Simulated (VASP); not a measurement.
**Ce3Mg: equation of state with PBE**

The system is Ce3Mg.

```
CELL_PARAMETERS angstrom
0.00000 3.75971 3.75971
3.75971 0.00000 3.75971
3.75971 3.75971 0.00000
ATOMIC_POSITIONS crystal
Ce 0.75000 0.75000 0.75000
Ce 0.25000 0.25000 0.25000
Ce 0.00000 0.00000 0.00000
Mg 0.50000 0.50000 0.50000
```

The cell comes from a database or a generator and needn't be the stable form of this composition.

```
Program                : VASP 6.6.1
Task                   : equation of state
Functional             : PBE
Potentials or basis    : VASP PAW PBE potentials, release 64 (Ce, Mg)
Cutoff                 : 520 eV
k mesh                 : 6 × 6 × 6
Occupations            : fermi-dirac, width 0.05 eV
Spin                   : collinear spin, ferromagnetic start
Starting moments       : [1.0, 1.0, 1.0, 0.0] μB
Further INCAR settings : ALGO = Normal; EDIFF = 1e-07; NBANDS = 31
```

```yaml
Equilibrium_volume: "28.46 Å³/atom (rough: see the caveat)"
Bulk_modulus: 28 GPa (rough)
```

Energy against volume, from the lowest point:
| volume (Å³/atom) | energy (meV/atom) |
| --- | --- |
| 24.978 | 42.43 |
| 25.510 | 29.67 |
| 26.041 | 19.50 |
| 26.573 | 11.51 |
| 27.104 | 5.65 |
| 27.636 | 1.86 |
| 28.167 | 0.00 |

All runs of the series together: 32 min on 1 thread of Intel(R) Xeon(R) Platinum 8488C (Sapphire Rapids), with other jobs on the host.

Caveat: the fit is doubtful: noisy points or a state that changes with volume; the magnetic or orbital state may not be the lowest; the minimum lies near or beyond the end of the volumes run; without U or exact exchange the f levels are misplaced, which can shift volumes. The state reached can hang on the start; a lower one may exist.
